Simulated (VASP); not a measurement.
# VASP 6.6.1, PBE single-point calculation, Zn$_{2}$SeS (strained database structure)

INCAR

```
NSW = 0
ISMEAR = -1
IBRION = -1
ISIF = 2
GGA = PE
LCHARG = .FALSE.
SIGMA = 0.02
PREC = Accurate
LWAVE = .FALSE.
NBANDS = 26
ENCUT = 520
NELM = 120
LREAL = .FALSE.
LASPH = .TRUE.
EDIFF = 1E-7
```

KPOINTS

```
KPOINTS created by Atomic Simulation Environment
0
Gamma
8 8 8
0 0 0
```

KPOINTS_OPT

```
special points
8
Reciprocal
0.0000000000 0.0000000000 0.0000000000 1
-0.5000000000 -0.5000000000 -0.5000000000 1
-0.5000000000 -0.1874622838 -0.8125377162 1
-0.1874622838 0.1874622838 -0.5000000000 1
0.0000000000 0.0000000000 -0.5000000000 1
0.0000000000 0.3437311419 -0.3437311419 1
-0.3437311419 0.0000000000 -0.6562688581 1
-0.5000000000 0.0000000000 -0.5000000000 1
```

POSCAR

```
Zn Se S
 1.0000000000000000
     1.9017522964859150    1.0979772003081316    6.2167268541000000
    -1.9017522964859150    1.0979772003081316    6.2167268541000000
     0.0000000000000000   -2.1959544006162641    6.2167268541000000
 Zn  Se  S
   2   1   1
Cartesian
  0.0000000000000000 -0.0000000000000000  0.0754095230372511
 -0.0000000000000000 -0.0000000000000002  9.2519753487993093
 -0.0000000000000001 -0.0000000000000002 11.6400070168231675
  0.0000000000000000 -0.0000000000000001  2.3453151658997236
```

VASP ran with the recommended PBE PAW datasets (36 valence electrons in the cell).

Command

```
mpirun -np 1 vasp_std
```

From OUTCAR

```
k-points           NKPTS =     65   k-points in BZ     NKDIM =     65   number of bands    NBANDS=     26

   NELECT =      36.0000    total number of electrons

   dimension x,y,z NGX =    50 NGY =   50 NGZ =   50
   dimension x,y,z NGXF=   100 NGYF=  100 NGZF=  100

  energy-cutoff  :      520.00
  volume of cell :       77.89
      direct lattice vectors                 reciprocal lattice vectors
     1.901752296  1.097977200  6.216726854     0.262915418  0.151794287  0.053618784
    -1.901752296  1.097977200  6.216726854    -0.262915418  0.151794287  0.053618784
     0.000000000 -2.195954401  6.216726854     0.000000000 -0.303588575  0.053618784

 k-points in reciprocal lattice and weights: KPOINTS created by Atomic Simulation Env
   0.00000000  0.00000000  0.00000000       0.002
   0.12500000  0.00000000  0.00000000       0.012
   0.25000000  0.00000000  0.00000000       0.012
   0.37500000 -0.00000000 -0.00000000       0.012
   0.50000000  0.00000000  0.00000000       0.006
   0.12500000  0.12500000  0.00000000       0.012
   0.25000000  0.12500000 -0.00000000       0.023
   0.37500000  0.12500000 -0.00000000       0.023
   ...

 E-fermi :   3.2454

 k-point     1 :       0.0000    0.0000    0.0000
  band No.  band energies     occupation
      1     -11.1587      2.00000
      2     -10.1368      2.00000
      3      -4.2255      2.00000
      4      -4.2255      2.00000
      5      -4.1683      2.00000
      6      -3.9793      2.00000
      7      -3.9793      2.00000
      8      -3.6794      2.00000
      9      -3.6794      2.00000
     10      -3.5646      2.00000
     11      -3.5646      2.00000
     12      -3.4316      2.00000
     13      -3.2016      2.00000
     14       1.4948      2.00000
     15       1.4948      2.00000
     16       2.6077      2.00000
     17       2.8318      2.00000
     18       2.8318      2.00000
     19       4.6307      0.00000
     20       5.8222      0.00000
     21       8.6414      0.00000
     22       8.6414      0.00000
     23       8.7207      0.00000
     24       9.3043      0.00000
     25       9.3043      0.00000
     26      11.6457      0.00000

 k-point     2 :       0.1250    0.0000    0.0000
  band No.  band energies     occupation
      1     -11.0426      2.00000
      2     -10.0779      2.00000
      3      -4.2309      2.00000
      4      -4.1963      2.00000
      5      -4.1480      2.00000
      6      -3.9851      2.00000
      7      -3.9530      2.00000
      8      -3.7118      2.00000
      9      -3.6799      2.00000
     10      -3.6043      2.00000
     11      -3.5663      2.00000
     12      -3.4317      2.00000
     13      -2.9712      2.00000
     14       0.6993      2.00000
     15       1.3133      2.00000
     16       1.7209      2.00000
     17       2.3997      2.00000
     18       2.5371      2.00000
     19       5.5249      0.00000
     20       6.6482      0.00000
     21       8.2913      0.00000
     22       8.7521      0.00000
     23       9.0796      0.00000
     24       9.1927      0.00000
     25       9.7913      0.00000
     26      11.7860      0.00000

 k-point     3 :       0.2500    0.0000    0.0000
  band No.  band energies     occupation
      1     -10.7281      2.00000
      2      -9.9430      2.00000
      3      -4.2330      2.00000
      4      -4.1235      2.00000
      5      -4.0883      2.00000
      6      -4.0047      2.00000
      7      -3.8916      2.00000
      8      -3.7301      2.00000
      9      -3.6811      2.00000
     10      -3.6258      2.00000
     11      -3.5624      2.00000
     12      -3.4152      2.00000
     13      -2.5249      2.00000
     14      -0.5831      2.00000
     15       0.1098      2.00000
     16       0.9219      2.00000
     17       1.7939      2.00000
     18       1.9288      2.00000
     19       6.4989      0.00000
     20       7.1127      0.00000
     21       7.9103      0.00000
     22       9.0832      0.00000
     23       9.9678      0.00000
     24      10.0194      0.00000
     25      10.9335      0.00000
     26      11.2749      0.00000

 k-point     4 :       0.3750   -0.0000   -0.0000
  band No.  band energies     occupation
      1     -10.3260      2.00000
      2      -9.8500      2.00000
      3      -4.2031      2.00000
      4      -4.0456      2.00000
      5      -4.0314      2.00000
      6      -3.9709      2.00000
      7      -3.8462      2.00000
      8      -3.7361      2.00000
      9      -3.6728      2.00000
     10      -3.6230      2.00000
     11      -3.5439      2.00000
     12      -3.3141      2.00000
     13      -2.4737      2.00000
     14      -1.3543      2.00000
     15      -0.8494      2.00000
     16       0.5793      2.00000
     17       0.9051      2.00000
     18       1.4053      2.00000
     19       6.5107      0.00000
     20       7.0081      0.00000
     21       8.1433      0.00000
     22       9.2040      0.00000
     23       9.9830      0.00000
     24      10.8205      0.00000
     25      11.4891      0.00000
     26      11.6809      0.00000

 k-point     5 :       0.5000    0.0000    0.0000
  band No.  band energies     occupation
      1     -10.0702      2.00000
      2      -9.8846      2.00000
      3      -4.1777      2.00000
      4      -4.0251      2.00000
      5      -4.0099      2.00000
      6      -3.8398      2.00000
      7      -3.8254      2.00000
      8      -3.8101      2.00000
      9      -3.6606      2.00000
     10      -3.5313      2.00000
     11      -3.5295      2.00000
     12      -3.4219      2.00000
     13      -2.3901      2.00000
     14      -2.1607      2.00000
     15      -0.2289      2.00000
     16       0.0344      2.00000
     17       0.4486      2.00000
     18       1.2029      2.00000
     19       6.4378      0.00000
     20       6.8906      0.00000
     21       8.4416      0.00000
     22       8.7683      0.00000
     23      10.5259      0.00000
     24      10.7611      0.00000
     25      11.3230      0.00000
     26      11.4367      0.00000

 k-point     6 :       0.1250    0.1250    0.0000
  band No.  band energies     occupation
      1     -11.0329      2.00000
      2     -10.0918      2.00000
      3      -4.2261      2.00000
      4      -4.1980      2.00000
      5      -4.1510      2.00000
      6      -3.9847      2.00000
      7      -3.9526      2.00000
      8      -3.7351      2.00000
      9      -3.6793      2.00000
     10      -3.6169      2.00000
     11      -3.5634      2.00000
     12      -3.4790      2.00000
     13      -2.8514      2.00000
     14       0.7634      2.00000
     15       1.2483      2.00000
     16       1.5437      2.00000
     17       2.4580      2.00000
     18       2.6341      2.00000
     19       5.4777      0.00000
     20       6.6136      0.00000
     21       8.5087      0.00000
     22       8.9080      0.00000
     23       8.9419      0.00000
     24       9.0113      0.00000
     25       9.8746      0.00000
     26      11.5676      0.00000

 k-point     7 :       0.2500    0.1250   -0.0000
  band No.  band energies     occupation
      1     -10.8100      2.00000
      2     -10.0026      2.00000
      3      -4.2211      2.00000
      4      -4.1559      2.00000
      5      -4.1118      2.00000
      6      -3.9847      2.00000
      7      -3.9235      2.00000
      8      -3.7619      2.00000
      9      -3.6844      2.00000
     10      -3.6297      2.00000
     11      -3.5681      2.00000
     12      -3.4665      2.00000
     13      -2.4882      2.00000
     14      -0.1404      2.00000
     15       0.4245      2.00000
     16       0.9040      2.00000
     17       1.7849      2.00000
     18       2.2769      2.00000
     19       6.3669      0.00000
     20       7.4874      0.00000
     21       8.1410      0.00000
     22       8.4710      0.00000
     23       9.5673      0.00000
     24       9.7510      0.00000
     25      10.2416      0.00000
     26      11.5081      0.00000

 k-point     8 :       0.3750    0.1250   -0.0000
  band No.  band energies     occupation
      1     -10.4456      2.00000
      2      -9.8854      2.00000
      3      -4.1958      2.00000
      4      -4.0808      2.00000
      5      -4.0408      2.00000
      6      -3.9897      2.00000
      7      -3.8726      2.00000
      8      -3.7343      2.00000
      9      -3.6906      2.00000
     10      -3.6216      2.00000
     11      -3.5676      2.00000
     12      -3.3938      2.00000
     13      -2.2865      2.00000
     14      -0.9507      2.00000
     15      -0.6346      2.00000
     16       0.3876      2.00000
     17       0.8855      2.00000
     18       1.6437      2.00000
     19       7.2364      0.00000
     20       7.6450      0.00000
     21       7.9606      0.00000
     22       8.9524      0.00000
     23       9.6122      0.00000
     24       9.7758      0.00000
     25      10.9360      0.00000
     26      12.1547      0.00000

 ...

  Total        4.5934845      4.5934845      4.6275037     -0.0000000     -0.0000000      0.0000000
  in kB       94.4914531     94.4914531     95.1912534     -0.0000000     -0.0000000      0.0000000
  external PRESSURE =      94.7247199 kB  Pullay stress =       0.0000000 kB

 POSITION                                       TOTAL-FORCE (eV/Angst)
 -----------------------------------------------------------------------------------
      0.00000     -0.00000      0.07541         0.000000     -0.000000      0.036401
      0.00000     -0.00000      9.25198         0.000000      0.000000     -0.030241
      0.00000     -0.00000     11.64001         0.000000      0.000000     -0.033790
      0.00000     -0.00000      2.34532         0.000000     -0.000000      0.027629
 -----------------------------------------------------------------------------------
    total drift:                                0.000000     -0.000000      0.000026

  FREE ENERGIE OF THE ION-ELECTRON SYSTEM (eV)
  ---------------------------------------------------
  free  energy   TOTEN  =       -12.5769277856 eV

  energy  without entropy=      -12.5769277856  energy(sigma->0) =      -12.57692779
```

```json
{
  "gap between bands v and c": "1.80 eV",
  "least direct gap": "1.80 eV",
  "pressure": "9.5 GPa",
  "largest force": "0.04 eV/Å"
}
```

Band v is the last that the valence electrons fill when counted band by band, and c is the next.

The run took about 5.4 min on one core of a shared host (Intel Xeon Platinum 8488C) and held 0.42 GiB at most.
